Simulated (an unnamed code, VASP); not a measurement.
# Cross-check of Sn between VASP and the unnamed code, part 2 of 2

Aim: how closely do two programs agree when they are given the same cell, functional and k mesh? The cell is taken from a series of runs on this material, whose earlier steps may have relaxed, scaled, displaced or heated it; both programs get it as it stands.

VASP 6.6.1 and the unnamed code.

So far: Starting point; VASP: zone-centre phonons, PBEsol.

## 2. VASP: zone-centre phonons, PBEsol (continued)

Level of this step: PBEsol; plane waves and PAW (Sn_d) (VASP).

Numbers of over 12 decimals in the logs are rounded to 6 here.

From OUTCAR (step 2):

```text
ion  position               nearest neighbor table
   1  0.500  0.500  0.500-   2 2.84   2 2.84   2 2.84   2 2.84
   2  0.750  0.750  0.750-   1 2.84   1 2.84   1 2.84   1 2.84

  LATTYP: Found a body centered tetragonal cell.
 ALAT       =     4.5796544616
 C/A-ratio  =     1.4707472997

 Subroutine GETGRP returns: Found  4 space group operations
 (whereof  2 operations were pure point group operations)

The static configuration has the point symmetry C_1h.
 The point group associated with its full space group is C_2h.

   k-points           NKPTS =   1728   k-points in BZ     NKDIM =   1728   number of bands    NBANDS=     20

   dimension x,y,z NGX =    36 NGY =   36 NGZ =   36
   dimension x,y,z NGXF=    72 NGYF=   72 NGZF=   72

   ENCUT  =  500.0 eV  36.75 Ry    6.06 a.u.   8.52  8.52  8.35*2*pi/ulx,y,z

   NELECT =      28.0000    total number of electrons

 k-points in reciprocal lattice and weights: Points of the shifted mesh
   0.04166667  0.04166667  0.04166667       0.001
   0.04166667  0.04166667  0.12500000       0.001
   0.04166667  0.04166667  0.20833333       0.001
   0.04166667  0.04166667  0.29166667       0.001
   0.04166667  0.04166667  0.37500000       0.001
   0.04166667  0.04166667  0.45833333       0.001
   0.04166667  0.04166667  0.54166667       0.001
   0.04166667  0.04166667  0.62500000       0.001
   0.04166667  0.04166667  0.70833333       0.001
[...]
0.95833333  0.95833333  0.87500000       0.001
   0.95833333  0.95833333  0.95833333       0.001

 average (electrostatic) potential at core
       1-101.6235       2-101.6235

  Total       -0.0292465     -0.0292465     -0.6010959     -0.0067116     -0.0220465     -0.0220465
  in kB       -0.6634036     -0.6634036    -13.6347801     -0.1522396     -0.5000843     -0.5000846
  external PRESSURE =      -4.9871957 kB  Pullay stress =       0.0000000 kB

  energy-cutoff  :      500.00
  volume of cell :       70.63
      direct lattice vectors                 reciprocal lattice vectors
     0.000000000  3.238304725  3.367757217    -0.154401776  0.154401776  0.148466759
     3.238304725  0.000000000  3.367757217     0.154401776 -0.154401776  0.148466759
     3.238304725  3.238304725  0.000000000     0.154401776  0.154401776 -0.148466759

 POSITION                                       TOTAL-FORCE (eV/Angst)
 -----------------------------------------------------------------------------------
      3.23776      3.23776      3.36777        -0.000573     -0.000573     -0.000093
      4.85800      4.85800      5.05162         0.000573      0.000573      0.000093
 -----------------------------------------------------------------------------------
    total drift:                               -0.000000      0.000000      0.000000

 Eigenvectors and eigenvalues of the dynamical matrix
 ----------------------------------------------------

   1 f  =    5.601933 THz    35.197981 2PiTHz  186.860362 cm-1    23.167722 meV
             X         Y         Z           dx          dy          dz
      3.237762  3.237762  3.367774     0.027146    0.027146    0.706064
      4.858000  4.858000  5.051619    -0.027146   -0.027146   -0.706064

   2 f  =    5.508350 THz    34.609985 2PiTHz  183.738782 cm-1    22.780695 meV
             X         Y         Z           dx          dy          dz
      3.237762  3.237762  3.367774     0.499263    0.499263   -0.038390
      4.858000  4.858000  5.051619    -0.499263   -0.499263    0.038390

   3 f  =    5.424503 THz    34.083155 2PiTHz  180.941929 cm-1    22.433930 meV
             X         Y         Z           dx          dy          dz
      3.237762  3.237762  3.367774    -0.500000    0.500000    0.000000
      4.858000  4.858000  5.051619     0.500000   -0.500000   -0.000000

   4 f  =    0.000000 THz     0.000001 2PiTHz    0.000003 cm-1     0.000000 meV
             X         Y         Z           dx          dy          dz
      3.237762  3.237762  3.367774    -0.018097   -0.581035   -0.402581
      4.858000  4.858000  5.051619    -0.018097   -0.581035   -0.402581

   5 f  =    0.000000 THz     0.000000 2PiTHz    0.000002 cm-1     0.000000 meV
             X         Y         Z           dx          dy          dz
      3.237762  3.237762  3.367774    -0.030793   -0.401683    0.581122
      4.858000  4.858000  5.051619    -0.030793   -0.401683    0.581122

   6 f/i=    0.000000 THz     0.000000 2PiTHz    0.000001 cm-1     0.000000 meV
             X         Y         Z           dx          dy          dz
      3.237762  3.237762  3.367774     0.706204   -0.032404    0.015023
      4.858000  4.858000  5.051619     0.706204   -0.032404    0.015023

 ELASTIC MODULI CONTR FROM IONIC RELAXATION (kBar)
 Direction    XX          YY          ZZ          XY          YZ          ZX
 --------------------------------------------------------------------------------
 XX          -0.0201     -0.0058      0.0045      0.0371      0.4580      1.9443
 YY          -0.0058     -0.0201      0.0045      0.4184      1.9551      0.0721
 ZZ           0.0045      0.0045     -0.0410      2.5503     -1.0509     -0.3336
 XY           0.0371      0.4184      2.5503   -184.0375      1.0781      6.1975
 YZ           0.4580      1.9551     -1.0509      1.0781   -201.0383      3.8645
 ZX           1.9443      0.0721     -0.3336      6.1975      3.8645   -200.9211
 --------------------------------------------------------------------------------
```

The PAW data sets were made with PBE, which is usual practice but a small mismatch for other functionals.

## 3. The unnamed code: zone-centre phonons, PBEsol

The unnamed code runs on its PAW soft_1 files.

The same cell, functional, mesh and smearing now go to the unnamed code, which takes its cutoff from its data sets.

The input, input.yaml:

```yaml
crystal:
  lattice:
    - [0.0, 3.2383047253, 3.3677572166]
    - [3.2383047253, 0.0, 3.3677572166]
    - [3.2383047253, 3.2383047253, 0.0]
  atoms:
    - { symbol: Sn, position: [0.5000024854, 0.5000024854, 0.4998299983] }
    - { symbol: Sn, position: [0.7499975146, 0.7499975146, 0.7501700017] }
kpoints:
  mp_grid: { grid: [12, 12, 12], shift: [0.5, 0.5, 0.5] }
hamiltonian:
  xc: pbesol
  pseudopotentials: { kind: paw, paw: { folder: soft_1 }, xc_functional: pbe }
scf:
  occupations: { method: gaussian, width: 0.015 }
output:
  eigenvalues: true
phonons:
  method: dfpt
```

Launch:

```console
$ dft run input.yaml --threads 4 --pin off --max-ram 10240MiB --backend cpu --events-out ev --progress --plain --runs-dir out
```

Log:

```text
Engine: dft, aarch64-unknown-linux-gnu
Pseudopotentials: kind: paw
Pseudopotential: Sn, paw, valence charge 14, recommended cutoff 420 eV (normal), soft_1/Sn.paw
Functional definition: PBEsol
  exchange = pbesol_x
  correlation = pbesol_c
Crystal: 2 atoms, lattice volume = 70.633 Å³
Basis set: ecut = 420 eV, 1387 PW (Γ), exchange–correlation on 64×64×64 points (8 copies of the dense FFT grid, shifted against one another)
Bands: 18, of which v1, the nominal top of the filled ones, is band 14 counted from 1 (13 counted from 0)
Symmetry: 4 space group operations
k-points: 864 of 1728 (irreducible under 1 space group operation, time reversal used)
Non-local potential: Sn, projectors of the file, l = 0: 2, l = 1: 2, l = 2: 2, l = 3: 1
PAW form: soft (Blöchl's): semilocal exchange-correlation on the pseudo side does not see the compensation charge
PAW frozen core: Sn, regenerated for the run's functional, and the local potential with it (the file was generated under x = pbe(κ = 0.804, μ = 0.219515), c = pbe(β = 0.066725))
PAW one-centre angular grid: Sn, 590 points (default); XC on 64 Gauss nodes
Initial density: superposition of atomic densities (chi_scale 0.1, normalization cell)
Initial wavefunctions: pseudopotential atomic-orbital guess
Functional: x = pbesol(κ = 0.804, μ = 0.123457), c = pbesol(β = 0.046)
SCF iter   1: F=—  HF=-11899.706897 eV  |F-HF|=—  |Δ(HF+E_count)|=         —  Δρ=2.09e-2  dr2=3.26e-1  ethr=3.10e-3  ⟨swp⟩=6.1  Hψ=86243  notcnv=0
preconditioner: auto → none  [insulator: Δε(μ)=0.057 eV  Ē_g=19.825 eV  σ=0.015 eV  W_gap=0.99  n_scr=14 (ndim 8)  ℏωp=23.4 eV  f_vac=0.009  D(μ)=0.00/eV (n_scr^D=0)  ε∞_Penn≈2.4]
SCF iter   2: F=—  HF=-11899.645528 eV  |F-HF|=—  |Δ(HF+E_count)|=   6.14e-2  Δρ=9.46e-3  dr2=6.09e-2  ethr=1.16e-3  ⟨swp⟩=2.0  Hψ=25887  notcnv=0  defer=1
SCF iter   3: F=—  HF=-11899.638468 eV  |F-HF|=—  |Δ(HF+E_count)|=   7.06e-3  Δρ=8.22e-4  dr2=3.05e-4  ethr=2.17e-4  ⟨swp⟩=2.8  Hψ=22402  notcnv=0  defer=1
SCF iter   4: F=—  HF=-11899.638631 eV  |F-HF|=—  |Δ(HF+E_count)|=   1.64e-4  Δρ=3.40e-4  dr2=3.63e-5  ethr=1.09e-6  ⟨swp⟩=2.0  Hψ=30208  notcnv=0  defer=1
SCF iter   5: F=—  HF=-11899.638635 eV  |F-HF|=—  |Δ(HF+E_count)|=   3.28e-6  Δρ=3.64e-5  dr2=8.18e-7  ethr=1.30e-7  ⟨swp⟩=2.0  Hψ=27647  notcnv=0  defer=1
SCF iter   6: F=—  HF=-11899.638634 eV  |F-HF|=—  |Δ(HF+E_count)|=   1.10e-7  Δρ=4.14e-6  dr2=1.23e-8  ethr=2.92e-9  ⟨swp⟩=2.0  Hψ=27645  notcnv=0  defer=1
SCF iter   7: F=—  HF=-11899.638634 eV  |F-HF|=—  |Δ(HF+E_count)|=   1.80e-8  Δρ=1.38e-6  dr2=1.80e-9  ethr=4.39e-11  ⟨swp⟩=3.0  Hψ=29674  notcnv=0  defer=1
SCF iter   8: F=—  HF=-11899.638634 eV  |F-HF|=—  |Δ(HF+E_count)|=  2.16e-10  Δρ=2.46e-7  dr2=5.75e-11  ethr=6.43e-12  ⟨swp⟩=2.0  Hψ=27647  notcnv=0  defer=1
SCF iter   9: F=-11899.638634 eV  HF=-11899.638634 eV  |F-HF|=0.00e0  |Δ(HF+E_count)|=  1.09e-11  Δρ=2.75e-8  dr2=6.53e-13  ethr=1.00e-12  ⟨swp⟩=6.9  Hψ=71856  notcnv=0
SCF 1 converged in 9 iterations: F = -11899.638634 eV  dr2 = 6.53e-13
  greatest PAW one-centre occupation: 0.991 electrons in one spin orbital (limit 2), on the Sn atom at site 1 (counted from 0), in its partial waves of l = 2
DFPT response loops at Γ: preconditioner auto → Kerker (q_TF=auto, 2.338 Å⁻¹) (partly filled bands, converged f_vac=0.088); β = 1.00, the filter's whole step (`scf.mixing.beta` (0.50) is not read by the response loops under this deck's `scf.mixing.preconditioner`; to damp them name `kerker` or `kerker_dos`, under which they read `scf.mixing.beta`, and type it under 1.00, their step now; both keys bind the ground state too); Broyden in place of MSR1
SCF converged after 9 iterations
Free energy (F): -11899.638634 eV
Harris-Foulkes:  -11899.638634 eV  (|F-HF|=0.00e0)
Internal energy: -11899.638634 eV  (E = F + TS)
E sigma→0 (E₀):  -11899.638634 eV
Fermi energy:    7.332958 eV
--- Per-component energies (eV) ---
  E_band       = -259.651379
  E_kinetic    = 336.477178
  E_local      = -2661.884403  (includes V_loc(G=0)·N_el)
  E_nonlocal   = 293.757109
  E_hartree    = 1290.292842
  E_xc         = -248.774647
  E_vxc        = -160.054537  (∫ρ·V_xc dr)
  E_paw        = -8592.584936  (= ΣΔE_a)
  E_vpaw       = -648.532989  (= ΣTr[D̂ρ^β])
  E_aug_tail   = 0.000581  (compensation charges beyond the density's cutoff)
  E_ewald      = -2317.492038
  E_core_change = 0.569679  (= ΣΔE_core)
  E_smearing   = -0.000000  (= −TS)
  E_closure    = -0.000000  (closes the sum)
  Σ components = -11899.638634   (vs F -11899.638634, Δ=0.00e0)
--- Band table (eV; the first three rows and the last of 864) ---
  k-point 0: bands = [... 10 lower, -3.0796, 6.1313, 7.2391, 7.4532, 7.5816, 9.4575, 9.4589, 9.6249]
  k-point 1: bands = [... 10 lower, -2.9912, 5.3721, 6.8542, 7.3947, 7.9318, 9.5431, 9.5553, 10.1737]
  k-point 2: bands = [... 10 lower, -2.7764, 4.2204, 6.5094, 7.1431, 7.9103, 9.9042, 10.0082, 10.9312]
  k-point 863: bands = [... 10 lower, -1.5250, 1.1217, 6.0039, 6.2272, 7.4083, 10.4698, 10.5834, 12.9524]
--- Phonons (Γ-DFPT): 2 representative perturbations + reference, on 864 of 1728 k-points (Σ response iterations 6) ---
  k mesh reduced under 1 symmetry operation, with k and −k counted as one. Each operation leaves every solved perturbation unchanged. A smaller set is not used because it would not reduce the number of displacements times k-points to solve
  ASR residual: 2.427e-5 → 0.000e0 eV/Å²; symmetrization residual: 1.877e-6 eV/Å²
  ASR residual per site (eV/Å²): 2.43e-5 2.43e-5
  Γ frequencies (cm⁻¹): 0.00 0.00 0.00 180.89 183.68 187.04
  non-analytic LO–TO correction: not included (Born effective charges unavailable; polar crystals: no LO–TO splitting at Γ)
```

Run time: 58 s. Hardware: 4 threads of Arm Neoverse V2, shared host; peak memory 2.9 GiB.

## 4. Comparison

Known differences besides the potentials themselves: the cutoff is 420 eV in the unnamed code and 500 eV in VASP; the unnamed code makes its cores anew for this functional, VASP keeps those of its PBE data sets. Total energies have different zeros and are not compared.

The two programs side by side:

```csv
quantity,unnamed code,VASP,difference
optical mode 1 (cm⁻¹),180.9,180.9,-0.03 %
optical mode 2 (cm⁻¹),183.7,183.7,-0.03 %
optical mode 3 (cm⁻¹),187.0,186.9,+0.10 %
```

Our record labels this cell a metal in VASP alone; each run is judged by its own test, so with a small gap or wide smearing the label says little about the levels. Modes are paired by rising frequency, not by their patterns, so a pair may set unlike modes beside each other; they are those without the splitting of longitudinal modes.

## 5. Results

```
r.m.s. difference of the optical zone-centre modes, each program's sorted by frequency (zone-centre phonons, PBEsol) : 0.11 cm⁻¹
```

What this shows: The r.m.s. difference of the optical zone-centre modes, each program's sorted by frequency is 0.11 cm⁻¹ (zone-centre phonons, PBEsol). Such differences can come from data sets, numerical settings and the points named under the comparisons, not from the functional's error against experiment.

[Lines on the potential files, build, host, timing and source positions are cut from VASP's logs without a mark.]

[Logs are printed without paths, hosts, clocks, repeated set-up lines and the standing remarks that a program may print on its own settings, such as how far it seeks lower states.]

[Hosts, paths, dates, database ids (printed as entryN), source tags and the programs' standing remarks are cut or masked in the printed files.]

[VASP runs that did not converge can be left out without a line of their own.]
